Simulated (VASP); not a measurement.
# A VASP study of LaAsRuO (LDA): structure first, properties next, part 4 of 8

Wanted: the relaxed cell of LaAsRuO and its properties. The start is a computed cell from the Materials Project.

VASP 6.6.1; LDA, no spin polarisation; plane waves and PAW (La, As, Ru_pv, O).

Still holding for the runs below: This run has no spin polarisation, although Ru can carry a moment.

So far. Step 5 (Bands along the symmetry lines (LDA)): There is no gap at this level. Step 6 (Density of states (LDA)): The finer mesh and the other smearing move the Fermi level by -0.01 eV from the 6×6×3 run, a small shift, which tests the Fermi level alone. Of the states within 0.3 eV of the Fermi level, the largest shares in the PAW spheres are Ru d 45 % and As p 10 %. The rest lies in smaller channels or between the spheres.

## (7) Zone-centre phonons (LDA)

Zone-centre modes test whether the atoms sit at a minimum within this cell. IBRION = 8 takes the force constants from linear response, which needs tightly converged orbitals.

The input, INCAR:

```
SYSTEM = LaAsRuO
PREC = Accurate
ENCUT = 520
EDIFF = 1E-08
NELM = 100
ISMEAR = 1
SIGMA = 0.2
LREAL = .FALSE.
ALGO = Normal
GGA = CA
NBANDS = 44
LASPH = .TRUE.
LORBIT = 11
LWAVE = .FALSE.
LCHARG = .FALSE.
KPAR = 4
IBRION = 8
ISIF = 2
```

The input, POSCAR:

```
LaAsRuO
1.0
    4.0805177446      0.0000000000      0.0000000000
    0.0000000000      4.0805177446      0.0000000000
    0.0000000000      0.0000000000      8.7125498429
La As Ru O
2 2 2 2
Direct
    0.0000000000      0.5000000000      0.7903688671
    0.5000000000      0.0000000000      0.2096311329
    0.0000000000      0.5000000000      0.4321408285
    0.5000000000      0.0000000000      0.5678591715
    0.0000000000      0.0000000000      0.0000000000
    0.5000000000      0.5000000000      0.0000000000
    0.0000000000      0.0000000000      0.5000000000
    0.5000000000      0.5000000000      0.5000000000
```

The input, KPOINTS:

```
Automatic mesh
0
Gamma
7 7 4
0 0 0
```

PAW data sets: La, As, Ru_pv and O (LDA family, release 64).

Launch:

```bash
> mpirun -np 4 vasp_std
```

Output:

```text
[... set-up lines as in an earlier step ...]
 entering main loop
       N       E                     dE             d eps       ncg     rms          rms(c)
DAV:   1     0.947552482922E+03    0.94755E+03   -0.31305E+04  2880   0.239E+03
DAV:   2     0.137800338236E+03   -0.80975E+03   -0.78194E+03  3072   0.500E+02
DAV:   3    -0.210732001619E+02   -0.15887E+03   -0.15342E+03  3888   0.233E+02
DAV:   4    -0.565488921577E+02   -0.35476E+02   -0.34069E+02  4824   0.738E+01
DAV:   5    -0.612807186902E+02   -0.47318E+01   -0.46057E+01  5008   0.277E+01    0.154E+01
DAV:   6    -0.580848899004E+02    0.31958E+01   -0.82224E+01  4136   0.221E+01    0.131E+01
DAV:   7    -0.571247280292E+02    0.96016E+00   -0.31667E+01  4480   0.278E+01    0.763E+00
DAV:   8    -0.562474844194E+02    0.87724E+00   -0.73291E+00  4864   0.131E+01    0.329E+00
DAV:   9    -0.562256180927E+02    0.21866E-01   -0.87454E-01  4448   0.436E+00    0.115E+00
DAV:  10    -0.561972862327E+02    0.28332E-01   -0.16793E-01  4672   0.246E+00    0.359E-01
DAV:  11    -0.561976323259E+02   -0.34609E-03   -0.25713E-02  4576   0.765E-01    0.232E-01
DAV:  12    -0.561972318207E+02    0.40051E-03   -0.20902E-03  4656   0.277E-01    0.753E-02
DAV:  13    -0.561971847207E+02    0.47100E-04   -0.79009E-04  4704   0.144E-01    0.189E-02
DAV:  14    -0.561971881406E+02   -0.34199E-05   -0.51336E-05  4960   0.450E-02    0.103E-02
DAV:  15    -0.561971883011E+02   -0.16048E-06   -0.42435E-06  4944   0.119E-02    0.216E-03
DAV:  16    -0.561971882948E+02    0.62910E-08   -0.63024E-07  4680   0.447E-03    0.958E-04
DAV:  17    -0.561971882889E+02    0.58471E-08   -0.65246E-08  3504   0.166E-03
   1 F= -.56197188E+02 E0= -.56193671E+02  d E =-.105525E-01
 Linear response reoptimize wavefunctions to high precision
DAV:   1    -0.561971882883E+02    0.66120E-09   -0.20396E-08  3248   0.109E-03
DAV:   2    -0.561971882884E+02   -0.14643E-09   -0.17422E-09  1824   0.547E-04
DAV:   3    -0.561971882885E+02   -0.12915E-09   -0.96836E-10  1776   0.410E-04
 Linear response DOF=           8
 Linear response progress:
  Degree of freedom:   1/  8
       N       E                     dE             d eps       ncg     rms          rms(c)
RMM:   1    -0.266490007423E+00   -0.26649E+00   -0.59849E-01  6395   0.227E+01
RMM:   2    -0.254751463519E+00    0.11739E-01   -0.10077E-01  9737   0.138E+00    0.123E-01
RMM:   3    -0.258413566880E+00   -0.36621E-02   -0.31615E-02 12015   0.452E-01    0.820E-02
RMM:   4    -0.259231560820E+00   -0.81799E-03   -0.47034E-03 12477   0.163E-01    0.644E-02
RMM:   5    -0.260312796531E+00   -0.10812E-02   -0.12583E-03 11610   0.113E-01    0.222E-02
RMM:   6    -0.260550566568E+00   -0.23777E-03   -0.54986E-04 12341   0.624E-02    0.215E-02
RMM:   7    -0.260589291133E+00   -0.38725E-04   -0.19795E-04 11925   0.403E-02    0.111E-02
RMM:   8    -0.260677712911E+00   -0.88422E-04   -0.86330E-05 13321   0.194E-02    0.525E-03
RMM:   9    -0.260697919102E+00   -0.20206E-04   -0.17046E-05 11743   0.126E-02    0.447E-03
RMM:  10    -0.260715125578E+00   -0.17206E-04   -0.65056E-06 11917   0.860E-03    0.337E-03
RMM:  11    -0.260731230962E+00   -0.16105E-04   -0.37371E-06 12542   0.561E-03    0.134E-03
RMM:  12    -0.260737129306E+00   -0.58983E-05   -0.86440E-07 12733   0.374E-03    0.852E-04
RMM:  13    -0.260741248022E+00   -0.41187E-05    0.34179E-07 12238   0.300E-03    0.424E-04
RMM:  14    -0.260745066716E+00   -0.38187E-05   -0.13249E-09 12443   0.257E-03    0.828E-05
RMM:  15    -0.260743942562E+00    0.11242E-05    0.32587E-08 12396   0.234E-03    0.119E-04
RMM:  16    -0.260744860862E+00   -0.91830E-06    0.15141E-07 12005   0.220E-03    0.162E-05
RMM:  17    -0.260745145776E+00   -0.28491E-06    0.36754E-07 12371   0.216E-03    0.126E-05
RMM:  18    -0.260745046758E+00    0.99018E-07    0.33242E-07 12031   0.212E-03    0.223E-05
RMM:  19    -0.260745269908E+00   -0.22315E-06    0.39880E-07 12355   0.211E-03    0.424E-06
RMM:  20    -0.260745371451E+00   -0.10154E-06    0.34523E-07 12199   0.211E-03    0.514E-06
RMM:  21    -0.260745290596E+00    0.80854E-07    0.36664E-07 12376   0.210E-03    0.948E-06
RMM:  22    -0.260745404731E+00   -0.11413E-06    0.37107E-07 12242   0.210E-03    0.522E-06
RMM:  23    -0.260745389903E+00    0.14827E-07    0.43882E-07 12563   0.210E-03    0.216E-06
RMM:  24    -0.260745361659E+00    0.28245E-07    0.37108E-07 12468   0.210E-03    0.393E-06
RMM:  25    -0.260745389896E+00   -0.28237E-07    0.45753E-07 12689   0.210E-03    0.182E-06
RMM:  26    -0.260745390581E+00   -0.68527E-09    0.42692E-07 12766   0.211E-03    0.181E-06
RMM:  27    -0.260745390192E+00    0.38921E-09    0.47894E-07 12884   0.210E-03    0.189E-06
RMM:  28    -0.260745387627E+00    0.25647E-08    0.46151E-07 12943   0.210E-03    0.224E-06
RMM:  29    -0.260745388077E+00   -0.44967E-09    0.47464E-07 13053   0.210E-03    0.243E-06
RMM:  30    -0.260745389406E+00   -0.13290E-08    0.45524E-07 13131   0.210E-03    0.243E-06
RMM:  31    -0.260745388338E+00    0.10684E-08    0.50522E-07 13247   0.210E-03    0.250E-06
 first order change of Fermi-energy  -0.10324E-03
 force on displaced ion       1 direction 1 :   0.111   0.000  -0.001
 Linear response progress:
  Degree of freedom:   2/  8
       N       E                     dE             d eps       ncg     rms          rms(c)
RMM:   1    -0.329157473981E+00   -0.32916E+00   -0.65107E-01  3332   0.240E+01
RMM:   2    -0.302592502577E+00    0.26565E-01   -0.10953E-01  5040   0.141E+00    0.294E-01
RMM:   3    -0.309548874128E+00   -0.69564E-02   -0.36810E-02  4697   0.950E-01    0.486E-01
RMM:   4    -0.306212595637E+00    0.33363E-02   -0.14619E-02  4897   0.628E-01    0.147E-01
RMM:   5    -0.307075067575E+00   -0.86247E-03   -0.68380E-03  5555   0.250E-01    0.858E-02
RMM:   6    -0.307629147882E+00   -0.55408E-03   -0.15586E-03  5390   0.143E-01    0.598E-02
RMM:   7    -0.308270446607E+00   -0.64130E-03   -0.71180E-04  5627   0.834E-02    0.288E-02
RMM:   8    -0.308234846068E+00    0.35601E-04   -0.26136E-04  5593   0.629E-02    0.980E-03
RMM:   9    -0.308277255001E+00   -0.42409E-04   -0.15869E-04  6236   0.326E-02    0.986E-03
RMM:  10    -0.308282332817E+00   -0.50778E-05   -0.39423E-05  5552   0.234E-02    0.411E-03
RMM:  11    -0.308312451591E+00   -0.30119E-04   -0.18742E-05  5911   0.144E-02    0.276E-03
RMM:  12    -0.308323096318E+00   -0.10645E-04   -0.54183E-06  5727   0.832E-03    0.139E-03
RMM:  13    -0.308329172919E+00   -0.60766E-05   -0.49411E-06  6259   0.492E-03    0.106E-03
RMM:  14    -0.308329825795E+00   -0.65288E-06   -0.22649E-06  5841   0.371E-03    0.532E-04
RMM:  15    -0.308326522032E+00    0.33038E-05   -0.31143E-06  5948   0.303E-03    0.801E-05
[...]
RMM:   7    -0.667049112775E+00    0.44122E-05   -0.58515E-05 12180   0.171E-02    0.434E-03
RMM:   8    -0.667045259509E+00    0.38533E-05   -0.10015E-05 11745   0.943E-03    0.236E-03
RMM:   9    -0.667045993509E+00   -0.73400E-06   -0.49506E-07 11581   0.590E-03    0.158E-03
RMM:  10    -0.667049470184E+00   -0.34767E-05   -0.13652E-06 11410   0.457E-03    0.712E-04
RMM:  11    -0.667051737354E+00   -0.22672E-05   -0.24548E-06 11944   0.324E-03    0.313E-04
RMM:  12    -0.667051969636E+00   -0.23228E-06   -0.27944E-07 12039   0.273E-03    0.147E-04
RMM:  13    -0.667052594937E+00   -0.62530E-06   -0.18307E-06 11998   0.246E-03    0.586E-05
RMM:  14    -0.667052598236E+00   -0.32987E-08   -0.59222E-07 11939   0.230E-03    0.390E-05
RMM:  15    -0.667052910340E+00   -0.31210E-06   -0.92581E-07 11949   0.218E-03    0.252E-05
RMM:  16    -0.667053203090E+00   -0.29275E-06   -0.29541E-07 12015   0.212E-03    0.154E-05
RMM:  17    -0.667053114801E+00    0.88289E-07   -0.53339E-07 12036   0.207E-03    0.207E-05
RMM:  18    -0.667053175673E+00   -0.60872E-07   -0.35770E-07 12214   0.203E-03    0.186E-05
RMM:  19    -0.667053193451E+00   -0.17778E-07   -0.45389E-07 12164   0.200E-03    0.270E-05
RMM:  20    -0.667053125839E+00    0.67612E-07   -0.37971E-07 12132   0.198E-03    0.367E-05
RMM:  21    -0.667053319595E+00   -0.19376E-06   -0.48401E-07 12229   0.197E-03    0.225E-05
RMM:  22    -0.667053446427E+00   -0.12683E-06   -0.37843E-07 12444   0.196E-03    0.140E-05
RMM:  23    -0.667053565257E+00   -0.11883E-06   -0.46056E-07 12480   0.195E-03    0.806E-06
RMM:  24    -0.667053423521E+00    0.14174E-06   -0.44158E-07 12468   0.194E-03    0.215E-05
RMM:  25    -0.667053646777E+00   -0.22326E-06   -0.41942E-07 12610   0.194E-03    0.893E-06
RMM:  26    -0.667053734533E+00   -0.87757E-07   -0.47380E-07 12821   0.193E-03    0.118E-05
RMM:  27    -0.667054039976E+00   -0.30544E-06   -0.45022E-07 12856   0.194E-03    0.373E-05
RMM:  28    -0.667054125381E+00   -0.85405E-07   -0.44094E-07 13044   0.193E-03    0.426E-05
RMM:  29    -0.667054131617E+00   -0.62358E-08   -0.49610E-07 12972   0.193E-03    0.429E-05
RMM:  30    -0.667054151462E+00   -0.19845E-07   -0.48206E-07 12992   0.193E-03    0.426E-05
 first order change of Fermi-energy   0.10677E-03
 force on displaced ion       5 direction 1 :  -2.265   0.000   0.050
 Linear response progress:
  Degree of freedom:   6/  8
       N       E                     dE             d eps       ncg     rms          rms(c)
RMM:   1    -0.570579625092E+00   -0.57058E+00    0.58134E+00  5272   0.324E+01
RMM:   2    -0.679651310102E+00   -0.10907E+00   -0.46076E-01  7322   0.294E+00    0.200E-01
RMM:   3    -0.687847759899E+00   -0.81964E-02   -0.19311E-02  7049   0.591E-01    0.981E-02
RMM:   4    -0.688265665240E+00   -0.41791E-03   -0.45954E-03  8851   0.170E-01    0.439E-02
RMM:   5    -0.688268880900E+00   -0.32157E-05   -0.69545E-04  8453   0.791E-02    0.245E-02
RMM:   6    -0.688278584333E+00   -0.97034E-05   -0.22517E-04  8694   0.444E-02    0.111E-02
RMM:   7    -0.688290791372E+00   -0.12207E-04   -0.97842E-05  8803   0.228E-02    0.600E-03
RMM:   8    -0.688288286609E+00    0.25048E-05   -0.37392E-05  8606   0.147E-02    0.402E-03
RMM:   9    -0.688291046911E+00   -0.27603E-05   -0.19155E-05  9498   0.870E-03    0.185E-03
RMM:  10    -0.688298050821E+00   -0.70039E-05   -0.94539E-06  9517   0.527E-03    0.102E-03
RMM:  11    -0.688304124446E+00   -0.60736E-05   -0.56315E-06  9084   0.400E-03    0.331E-04
RMM:  12    -0.688304650946E+00   -0.52650E-06   -0.32545E-06  9765   0.299E-03    0.117E-04
RMM:  13    -0.688304724111E+00   -0.73165E-07   -0.27653E-06  9379   0.263E-03    0.835E-05
RMM:  14    -0.688304853925E+00   -0.12981E-06   -0.14533E-06  9696   0.240E-03    0.624E-05
RMM:  15    -0.688305132958E+00   -0.27903E-06   -0.13045E-06  9243   0.231E-03    0.305E-05
RMM:  16    -0.688305201345E+00   -0.68387E-07   -0.63827E-07  9661   0.218E-03    0.137E-05
RMM:  17    -0.688305317385E+00   -0.11604E-06   -0.85719E-07  9621   0.212E-03    0.158E-05
RMM:  18    -0.688305497153E+00   -0.17977E-06   -0.35057E-07  9687   0.208E-03    0.778E-06
RMM:  19    -0.688305533000E+00   -0.35846E-07   -0.60339E-07  9771   0.205E-03    0.149E-05
RMM:  20    -0.688305582303E+00   -0.49303E-07   -0.35868E-07  9775   0.202E-03    0.137E-05
RMM:  21    -0.688305523785E+00    0.58518E-07   -0.29792E-07  9784   0.200E-03    0.378E-05
RMM:  22    -0.688305512807E+00    0.10978E-07   -0.34263E-07  9959   0.198E-03    0.432E-05
RMM:  23    -0.688305540191E+00   -0.27384E-07   -0.31583E-07  9928   0.197E-03    0.411E-05
RMM:  24    -0.688305566178E+00   -0.25988E-07   -0.25921E-07 10054   0.196E-03    0.400E-05
 first order change of Fermi-energy   0.16543E-02
 force on displaced ion       5 direction 3 :   0.000   0.000  -1.952
 Linear response progress:
  Degree of freedom:   7/  8
       N       E                     dE             d eps       ncg     rms          rms(c)
RMM:   1    -0.361043158967E+00   -0.36104E+00    0.41923E-01 11638   0.205E+00
RMM:   2    -0.356707947245E+00    0.43352E-02   -0.94944E-03  9186   0.507E-01    0.128E-01
RMM:   3    -0.358251966696E+00   -0.15440E-02   -0.33304E-03 11162   0.125E-01    0.836E-02
RMM:   4    -0.359417614904E+00   -0.11656E-02   -0.42074E-04 10686   0.667E-02    0.985E-03
RMM:   5    -0.359326972751E+00    0.90642E-04   -0.94907E-05 11006   0.304E-02    0.101E-02
RMM:   6    -0.359320089264E+00    0.68835E-05   -0.17661E-05 10791   0.164E-02    0.419E-03
RMM:   7    -0.359328167709E+00   -0.80784E-05   -0.73087E-06 11853   0.718E-03    0.237E-03
RMM:   8    -0.359329015906E+00   -0.84820E-06   -0.14425E-06 11246   0.464E-03    0.916E-04
RMM:   9    -0.359330324401E+00   -0.13085E-05   -0.57465E-07 11269   0.331E-03    0.644E-04
RMM:  10    -0.359332227652E+00   -0.19033E-05   -0.25601E-07 11765   0.237E-03    0.112E-04
RMM:  11    -0.359332771112E+00   -0.54346E-06   -0.14393E-07 12119   0.192E-03    0.507E-05
RMM:  12    -0.359333005013E+00   -0.23390E-06   -0.16352E-07 11678   0.182E-03    0.235E-05
RMM:  13    -0.359333048142E+00   -0.43128E-07   -0.72463E-09 12097   0.175E-03    0.101E-05
RMM:  14    -0.359333076092E+00   -0.27951E-07   -0.12847E-07 11680   0.177E-03    0.586E-06
RMM:  15    -0.359333086474E+00   -0.10382E-07   -0.61223E-08 12126   0.175E-03    0.291E-06
RMM:  16    -0.359333089752E+00   -0.32777E-08    0.32587E-08 11767   0.176E-03    0.216E-06
 first order change of Fermi-energy   0.19733E-04
 force on displaced ion       7 direction 1 :   2.948   0.000  -0.005
 Linear response progress:
  Degree of freedom:   8/  8
       N       E                     dE             d eps       ncg     rms          rms(c)
RMM:   1    -0.373758598719E+00   -0.37376E+00    0.31741E-01  9360   0.200E+00
RMM:   2    -0.368645204588E+00    0.51134E-02   -0.60725E-03  7101   0.400E-01    0.103E-01
RMM:   3    -0.369711938766E+00   -0.10667E-02   -0.15755E-03  8258   0.107E-01    0.570E-02
RMM:   4    -0.370394222045E+00   -0.68228E-03   -0.36012E-04  8528   0.546E-02    0.213E-02
RMM:   5    -0.370636984885E+00   -0.24276E-03   -0.52736E-05  8453   0.283E-02    0.685E-03
RMM:   6    -0.370666581449E+00   -0.29597E-04   -0.14541E-05  8949   0.154E-02    0.544E-03
RMM:   7    -0.370668500765E+00   -0.19193E-05   -0.44823E-06  8785   0.940E-03    0.183E-03
RMM:   8    -0.370664048459E+00    0.44523E-05   -0.27264E-06  9684   0.463E-03    0.134E-03
RMM:   9    -0.370663503888E+00    0.54457E-06   -0.53316E-07  9153   0.328E-03    0.624E-04
RMM:  10    -0.370662908560E+00    0.59533E-06   -0.20844E-07  8894   0.239E-03    0.332E-04
RMM:  11    -0.370663589028E+00   -0.68047E-06   -0.11543E-07  9423   0.183E-03    0.142E-04
RMM:  12    -0.370664084548E+00   -0.49552E-06    0.21223E-07  8952   0.162E-03    0.580E-05
RMM:  13    -0.370664549888E+00   -0.46534E-06   -0.96833E-08  9729   0.145E-03    0.318E-05
RMM:  14    -0.370664547393E+00    0.24952E-08   -0.14037E-09  9177   0.144E-03    0.113E-05
 first order change of Fermi-energy  -0.93455E-04
 force on displaced ion       7 direction 3 :   0.000   0.000  -2.457
 Linear response finished
```

It took 26 min on 4 MPI ranks of Intel Xeon 6975P-C (Granite Rapids), shared host; peak memory 3.8 GiB; 83 min of CPU time.

(Part 4 of 8 ends here.)

[Lines on the potential files, build, host, timing and source positions are cut from VASP's logs without a mark.]

[Logs are printed without paths, hosts, clocks, repeated set-up lines and the standing remarks that a program may print on its own settings, such as how far it seeks lower states.]

[Hosts, paths, dates, database ids (printed as entryN), source tags and the programs' standing remarks are cut or masked in the printed files.]

[A measured line is paired with the nearest computed mode of its activity, which favours agreement.]

[In band tables of VASP the shares of atoms and orbitals are scaled to a sum of 1 inside the atoms' spheres.]
